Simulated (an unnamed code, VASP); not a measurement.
**ZrO2 (Cubic zirconia): VASP beside the unnamed code**

One calculation is typed for both programs; each brings its own data sets and cutoff. How far apart do they land?

Main program and level: unnamed code; plane waves, with VASP 6.6.1 beside it; single point at PBE.

The database entry behind the starting cell differs from later determinations by our own check (about 0.5 % short), so it need not match the best structure at ambient conditions.

### Step 1. The starting structure

It takes space group Fm-3m (No. 225, cubic). Conventional cell: a = 5.070 Å, b = 5.070 Å, c = 5.070 Å, α = 90.00°, β = 90.00°, γ = 90.00°. Zr has 8 O at 2.20 Å nearest. Nearest to O lie 4 Zr at 2.20 Å. Farther neighbours and most contacts between anions are not listed.

Coordinates:

```cif
data_structure
_symmetry_space_group_name_H-M 'P 1'
_symmetry_Int_Tables_number 1
_cell_length_a 3.5850
_cell_length_b 3.5850
_cell_length_c 3.5850
_cell_angle_alpha 60.000
_cell_angle_beta 60.000
_cell_angle_gamma 60.000
_cell_volume 32.58
loop_
_atom_site_label
_atom_site_type_symbol
_atom_site_fract_x
_atom_site_fract_y
_atom_site_fract_z
_atom_site_occupancy
Zr1 Zr 0.00000 0.00000 0.00000 1
O2 O 0.75000 0.75000 0.75000 1
O3 O 0.25000 0.25000 0.25000 1
```

### Step 2. VASP: single point, PBE

A single point gives forces, pressure and levels at one fixed geometry, so differences don't come from the geometry; what else differs is listed under the comparison.

Lines of VASP's logs that name or quote its potential files are left out.

Contents of INCAR:

```
SYSTEM = ZrO2
PREC = Accurate
ENCUT = 520
EDIFF = 1E-07
NELM = 100
ISMEAR = 0
SIGMA = 0.01
LREAL = .FALSE.
ALGO = Normal
GGA = PE
NBANDS = 18
LASPH = .TRUE.
LORBIT = 11
LWAVE = .FALSE.
LCHARG = .FALSE.
KPAR = 2
```

Contents of POSCAR:

```
ZrO2
1.0
    0.0000000000      2.5350000000      2.5350000000
    2.5350000000      0.0000000000      2.5350000000
    2.5350000000      2.5350000000      0.0000000000
Zr O
1 2
Direct
    0.0000000000      0.0000000000      0.0000000000
    0.7500000000      0.7500000000      0.7500000000
    0.2500000000      0.2500000000      0.2500000000
```

Contents of KPOINTS:

```
Automatic mesh
0
Gamma
6 6 6
0 0 0
```

The projector-augmented-wave data sets are Zr_sv and O (PBE family, release 64).

Started as:

```bash
$ mpirun -np 2 vasp_std
```

Numbers of over 12 decimals in the logs are rounded to 6 here.

The program printed:

```text
[banner, memory and clock lines left out]
running    2 mpi-ranks, on    1 nodes
 distrk:  each k-point on    1 cores,    2 groups
 distr:  one band on    1 cores,    1 groups

 POSCAR found type information on POSCAR ZrO
 POSCAR found :  2 types and       3 ions
 LDA part: xc-table for (Slater+PW92), standard interpolation
 POSCAR, INCAR and KPOINTS ok, starting setup
 FFT: planning ... GRIDC
 FFT: planning ... GRID_SOFT
 FFT: planning ... GRID
 WAVECAR not read
 entering main loop
       N       E                     dE             d eps       ncg     rms          rms(c)
DAV:   1     0.181313588083E+03    0.18131E+03   -0.14774E+04   576   0.137E+03
DAV:   2    -0.261395405830E+02   -0.20745E+03   -0.20261E+03   724   0.353E+02
DAV:   3    -0.345922293286E+02   -0.84527E+01   -0.84242E+01   774   0.694E+01
DAV:   4    -0.348572383655E+02   -0.26501E+00   -0.26488E+00   794   0.951E+00
DAV:   5    -0.348604091528E+02   -0.31708E-02   -0.31706E-02   722   0.111E+00    0.248E+01
DAV:   6    -0.285955875338E+02    0.62648E+01   -0.25497E+01   590   0.418E+01    0.877E+00
DAV:   7    -0.285730870438E+02    0.22500E-01   -0.13444E+00   816   0.818E+00    0.680E+00
DAV:   8    -0.285475097056E+02    0.25577E-01   -0.19378E-01   602   0.433E+00    0.598E-01
DAV:   9    -0.285451080584E+02    0.24016E-02   -0.22491E-02   700   0.104E+00    0.389E-01
DAV:  10    -0.285464208547E+02   -0.13128E-02   -0.50323E-03   600   0.720E-01    0.211E-01
DAV:  11    -0.285464297638E+02   -0.89091E-05   -0.16333E-03   584   0.375E-01    0.179E-01
DAV:  12    -0.285463459206E+02    0.83843E-04   -0.25791E-04   614   0.147E-01    0.178E-02
DAV:  13    -0.285463465426E+02   -0.62195E-06   -0.21106E-05   724   0.382E-02    0.149E-02
DAV:  14    -0.285463461811E+02    0.36149E-06   -0.37548E-06   606   0.164E-02    0.306E-03
DAV:  15    -0.285463462125E+02   -0.31437E-07   -0.12895E-07   544   0.322E-03
   1 F= -.28546346E+02 E0= -.28546346E+02  d E =-.752582E-32
```

Hardware: 2 MPI ranks of Intel Xeon Platinum 8259CL at 2.50GHz (Skylake/Cascade Lake), shared host.

Parts of OUTCAR (step 2):

```text
ion  position               nearest neighbor table
   1  0.000  0.000  0.000-   2 2.20   2 2.20   2 2.20   2 2.20   3 2.20   3 2.20   3 2.20   3 2.20

  LATTYP: Found a face centered cubic cell.
 ALAT       =     5.0700000000

 Subroutine GETGRP returns: Found 48 space group operations
 (whereof 48 operations were pure point group operations)

The static configuration has the point symmetry O_h .

 Found     16 irreducible k-points:

   k-points           NKPTS =     16   k-points in BZ     NKDIM =     16   number of bands    NBANDS=     18

   dimension x,y,z NGX =    28 NGY =   28 NGZ =   28
   dimension x,y,z NGXF=    56 NGYF=   56 NGZF=   56

   ENCUT  =  520.0 eV  38.22 Ry    6.18 a.u.   6.67  6.67  6.67*2*pi/ulx,y,z

   NELECT =      24.0000    total number of electrons

 k-points in reciprocal lattice and weights: Automatic mesh
   0.00000000  0.00000000  0.00000000       0.005
   0.16666667  0.00000000  0.00000000       0.037
   0.33333333  0.00000000  0.00000000       0.037
   0.50000000  0.00000000  0.00000000       0.019
   0.16666667  0.16666667  0.00000000       0.028
   0.33333333  0.16666667  0.00000000       0.111
   0.50000000  0.16666667  0.00000000       0.111
  -0.33333333  0.16666667  0.00000000       0.111
  -0.16666667  0.16666667  0.00000000       0.056
[...]
-0.33333333  0.33333333  0.16666667       0.111
  -0.33333333  0.50000000  0.16666667       0.056

 average (electrostatic) potential at core
       1 -75.6433       2 -66.3961       3 -66.3961

 E-fermi :   7.4383

 k-point     1 :       0.0000    0.0000    0.0000
  band No.  band energies     occupation
    ...
      8       2.0579      2.00000
      9       2.0579      2.00000
     10       6.8226      2.00000
     11       6.8226      2.00000
     12       6.8226      2.00000
     13      10.7431      0.00000
     14      10.7431      0.00000
     15      14.0256      0.00000
     16      16.8686      0.00000
     17      16.8686      0.00000
    ...

 k-point     2 :       0.1667    0.0000    0.0000
  band No.  band energies     occupation
    ...
      8       2.3195      2.00000
      9       2.7844      2.00000
     10       6.2204      2.00000
     11       6.3706      2.00000
     12       6.3706      2.00000
     13      11.1984      0.00000
     14      11.1984      0.00000
     15      14.6257      0.00000
     16      16.1952      0.00000
     17      16.4890      0.00000
    ...

 k-point     3 :       0.3333    0.0000    0.0000
  band No.  band energies     occupation
    ...
      8       2.8446      2.00000
      9       4.1728      2.00000
     10       5.2782      2.00000
     11       5.8208      2.00000
     12       5.8208      2.00000
     13      11.5262      0.00000
     14      11.5262      0.00000
     15      13.7536      0.00000
     16      16.0148      0.00000
     17      16.0148      0.00000
    ...

  Total        1.4446247      1.4446247      1.4446247      0.0000000      0.0000000      0.0000000
  in kB       71.0398026     71.0398026     71.0398026      0.0000000      0.0000000      0.0000000
  external PRESSURE =      71.0398026 kB  Pullay stress =       0.0000000 kB

  energy-cutoff  :      520.00
  volume of cell :       32.58
      direct lattice vectors                 reciprocal lattice vectors
     0.000000000  2.535000000  2.535000000    -0.197238659  0.197238659  0.197238659
     2.535000000  0.000000000  2.535000000     0.197238659 -0.197238659  0.197238659
     2.535000000  2.535000000  0.000000000     0.197238659  0.197238659 -0.197238659

 POSITION                                       TOTAL-FORCE (eV/Angst)
 -----------------------------------------------------------------------------------
      0.00000      0.00000      0.00000        -0.000000      0.000000     -0.000000
      3.80250      3.80250      3.80250         0.000000     -0.000000      0.000000
      1.26750      1.26750      1.26750        -0.000000      0.000000     -0.000000
 -----------------------------------------------------------------------------------
    total drift:                                0.000000      0.000000      0.000000

  FREE ENERGIE OF THE ION-ELECTRON SYSTEM (eV)
  ---------------------------------------------------
  free  energy   TOTEN  =       -28.5463462125 eV

  energy  without entropy=      -28.5463462125  energy(sigma->0) =      -28.54634621

 total charge
# of ion       s       p       d       tot
------------------------------------------
    1        2.171   6.055   1.321   9.547
    2        1.565   3.546   0.000   5.111
    3        1.565   3.546   0.000   5.111
--------------------------------------------------
tot          5.300  13.147   1.321  19.769

[... 3 further parts left out ...]
```

The run ends at a pressure of 7.10 GPa.

### Step 3. The unnamed code: single point, PBE

The unnamed code runs on its default PAW (the set named soft_2) files.

The same cell, functional, mesh and smearing now go to the unnamed code, which takes its cutoff from its data sets.

Contents of input.yaml:

```yaml
crystal:
  lattice:
    - [0.0, 2.535, 2.535]
    - [2.535, 0.0, 2.535]
    - [2.535, 2.535, 0.0]
  atoms:
    - { symbol: Zr, position: [0.0, 0.0, 0.0] }
    - { symbol: O, position: [0.75, 0.75, 0.75] }
    - { symbol: O, position: [0.25, 0.25, 0.25] }
hamiltonian:
  xc: pbe
  pseudopotentials: { kind: paw }
kpoints:
  mp_grid: { grid: [6, 6, 6] }
scf:
  occupations: { method: gaussian, width: 0.01 }
  n_extra_bands: 4
output:
  forces: true
  stress: true
  eigenvalues: true
  write_density: true
  write_potential: true
  elf: true
  volumetric_format: npy
```

Started as:

```bash
$ dft run input.yaml --threads 2 --pin off --max-ram 4608MiB --backend cpu --events-out ev --progress --plain --runs-dir out
```

The program printed:

```text
scf.n_extra_bands = 4 over 12 filled bands (N_el = 24.0): the run solves 16 bands
Engine: dft, aarch64-unknown-linux-gnu
Pseudopotentials: kind: paw
Pseudopotential: Zr, paw, valence charge 12, recommended cutoff 420 eV (normal), Zr.paw
Pseudopotential: O, paw, valence charge 6, recommended cutoff 420 eV (normal), O.paw
Functional definition: PBE
  parameter kappa = 0.804
  parameter beta = 0.066725
  exchange = pbe_x(kappa = kappa, mu = beta*pi^2/3)
  correlation = pbe_c(beta = beta)
Crystal: 3 atoms, lattice volume = 32.581 Å³
Basis set: ecut = 420 eV, 609 PW (Γ), exchange–correlation on 48×48×48 points (8 copies of the dense FFT grid, shifted against one another)
Bands: 16, of which v1, the nominal top of the filled ones, is band 12 counted from 1 (11 counted from 0)
Symmetry: 48 space group operations
Space group: Fm-3m (ITA 225), of the structure as read, at distance tolerance 3.2e-5 Å
k-points: 16 of 216
Non-local potential: Zr, projectors of the file, l = 0: 3, l = 1: 2, l = 2: 2, l = 3: 2
Non-local potential: O, projectors of the file, l = 0: 2, l = 1: 2, l = 2: 1
PAW form: soft (Blöchl's): semilocal exchange-correlation on the pseudo side does not see the compensation charge
PAW one-centre angular grid: Zr, 590 points (default); XC on 64 Gauss nodes
PAW one-centre angular grid: O, 110 points (default); XC on 64 Gauss nodes
Initial density: superposition of atomic densities (neutral atoms: chi_scale 0, normalization atom), corrected by the library's trained network
Initial wavefunctions: pseudopotential atomic-orbital guess
Functional: x = pbe(κ = 0.804, μ = 0.219515), c = pbe(β = 0.066725)
SCF iter   1: F=—  HF=-5323.802028 eV  |F-HF|=—  |Δ(HF+E_count)|=         —  Δρ=2.24e-3  dr2=1.08e-3  ethr=1.77e-3  ⟨swp⟩=6.1  Hψ=1227  notcnv=0
preconditioner: auto → none  [insulator: Δε(μ)=3.425 eV  Ē_g=17.353 eV  σ=0.010 eV  W_gap=1.00  n_scr=14 (ndim 8)  ℏωp=30.5 eV  f_vac=0.023  D(μ)=0.00/eV (n_scr^D=0)  ε∞_Penn≈4.1]
SCF iter   2: F=—  HF=-5323.801983 eV  |F-HF|=—  |Δ(HF+E_count)|=   4.42e-5  Δρ=1.54e-3  dr2=5.87e-4  ethr=4.48e-6  ⟨swp⟩=2.2  Hψ=644  notcnv=0
SCF iter   3: F=—  HF=-5323.801874 eV  |F-HF|=—  |Δ(HF+E_count)|=   1.10e-4  Δρ=5.99e-4  dr2=1.77e-5  ethr=2.45e-6  ⟨swp⟩=2.0  Hψ=419  notcnv=0
SCF iter   4: F=—  HF=-5323.801823 eV  |F-HF|=—  |Δ(HF+E_count)|=   5.10e-5  Δρ=1.61e-4  dr2=1.49e-6  ethr=7.39e-8  ⟨swp⟩=2.0  Hψ=470  notcnv=0
iter 5 did not close the SCF: its close was put off for the readings that it lacked (scf_convergence_deferred on its scf_iter line)
SCF iter   5: F=-5323.801830 eV  HF=-5323.801830 eV  |F-HF|=2.84e-8  |Δ(HF+E_count)|=   6.86e-6  Δρ=1.36e-5  dr2=1.75e-8  ethr=6.20e-9  ⟨swp⟩=2.0  Hψ=456  notcnv=0
SCF iter   6: F=-5323.801830 eV  HF=-5323.801830 eV  |F-HF|=1.66e-10  |Δ(HF+E_count)|=   3.35e-8  Δρ=1.79e-6  dr2=6.39e-10  ethr=7.30e-11  ⟨swp⟩=5.3  Hψ=1491  notcnv=0
SCF 1 converged in 6 iterations: F = -5323.801830 eV  dr2 = 6.39e-10
  greatest PAW one-centre occupation: 0.995 electrons in one spin orbital (limit 2), on the Zr atom at site 0 (counted from 0), in its partial waves of l = 0
SCF converged after 6 iterations
Free energy (F): -5323.801830 eV
Harris-Foulkes:  -5323.801830 eV  (|F-HF|=1.66e-10)
Internal energy: -5323.801830 eV  (E = F + TS)
E sigma→0 (E₀):  -5323.801830 eV
Fermi energy:    14.041952 eV
--- Per-component energies (eV) ---
  E_band       = -56.251823
  E_kinetic    = 689.107612
  E_local      = -1130.942234  (includes V_loc(G=0)·N_el)
  E_nonlocal   = 171.190305
  E_hartree    = 373.963944
  E_xc         = -312.417170
  E_vxc        = -383.462840  (∫ρ·V_xc dr)
  E_paw        = -3268.958049  (= ΣΔE_a)
  E_vpaw       = -150.077093  (= ΣTr[D̂ρ^β])
  E_aug_tail   = 0.005057  (compensation charges beyond the density's cutoff)
  E_ewald      = -1845.751294
  E_smearing   = -0.000000  (= −TS)
  E_closure    = 0.000000  (closes the sum)
  Σ components = -5323.801830   (vs F -5323.801830, Δ=0.00e0)
--- Forces (eV/Å), atoms counted from 1 ---
  atom   1  Zr    -0.00000000     0.00000000     0.00000000
  atom   2  O     -0.00000000     0.00000000     0.00000000
  atom   3  O     -0.00000000    -0.00000000    -0.00000000
  max |Σ_I F_I| component: 5.78e-18 eV/Å
--- Stress (GPa, compression-positive) ---
        6.763350      -0.000000       0.000000
       -0.000000       6.763350      -0.000000
        0.000000      -0.000000       6.763350
  P = ⅓ Tr σ = 6.7634 GPa (67.634 kbar)
--- Band table (eV; the first three rows and the last of 16) ---
  k-point 0: bands = [... 8 lower, 7.0461, 11.8102, 11.8102, 11.8102, 15.7383, 15.7383, 19.0149, 21.8531]
  k-point 1: bands = [... 8 lower, 7.7722, 11.2074, 11.3587, 11.3587, 16.1912, 16.1912, 19.6158, 21.1805]
  k-point 2: bands = [... 8 lower, 9.1615, 10.2665, 10.8101, 10.8101, 16.5165, 16.5165, 18.7429, 21.0020]
  k-point 15: bands = [... 8 lower, 9.5537, 10.3704, 10.9162, 12.1958, 16.6172, 17.0958, 18.4694, 19.1262]
```

The job ended after 3.3 s (2 threads of Arm Neoverse V2, shared host; peak memory 0.33 GiB).

In the SCF lines HF is the Harris–Foulkes energy and dr2 the Hartree energy of the density residual, in eV; the loop may stop once dr2 is under the threshold and the program's other checks hold. Hψ counts applications of the Hamiltonian.

The run ends at a pressure of 6.76 GPa.

### Step 4. Comparison

Known differences besides the potentials themselves: the cutoff is 420 eV in the unnamed code and 520 eV in VASP. Total energies have different zeros and are not compared.

Compared:

```
                                        quantity  unnamed  VASP  difference
                                  pressure (GPa)    6.76   7.10       -0.34
pressure without the unnamed code's Pulay correction (GPa)    6.05   7.10       -1.05
                          gap on the k mesh (eV)   3.393  3.385      +0.008
```

A gap on the mesh is an upper bound, since the band edges may lie between its points. The unnamed code's pressure holds a Pulay correction of 0.71 GPa; VASP's holds none.

### Step 5. Results

```
difference in gap on the k mesh (single point, PBE) : 0.0076 eV
```

In words: The difference in gap on the k mesh is 0.0076 eV (single point, PBE), within the 0.08 eV picked in this series as the mark of a large difference. Such differences can come from data sets, numerical settings and the points named under the comparisons, not from the functional's error against experiment.

[Lines on the potential files, build, host, timing and source positions are cut from VASP's logs without a mark.]

[Logs are printed without paths, hosts, clocks, repeated set-up lines and the standing remarks that a program may print on its own settings, such as how far it seeks lower states.]

[Hosts, paths, dates, database ids (printed as entryN), source tags and the programs' standing remarks are cut or masked in the printed files.]
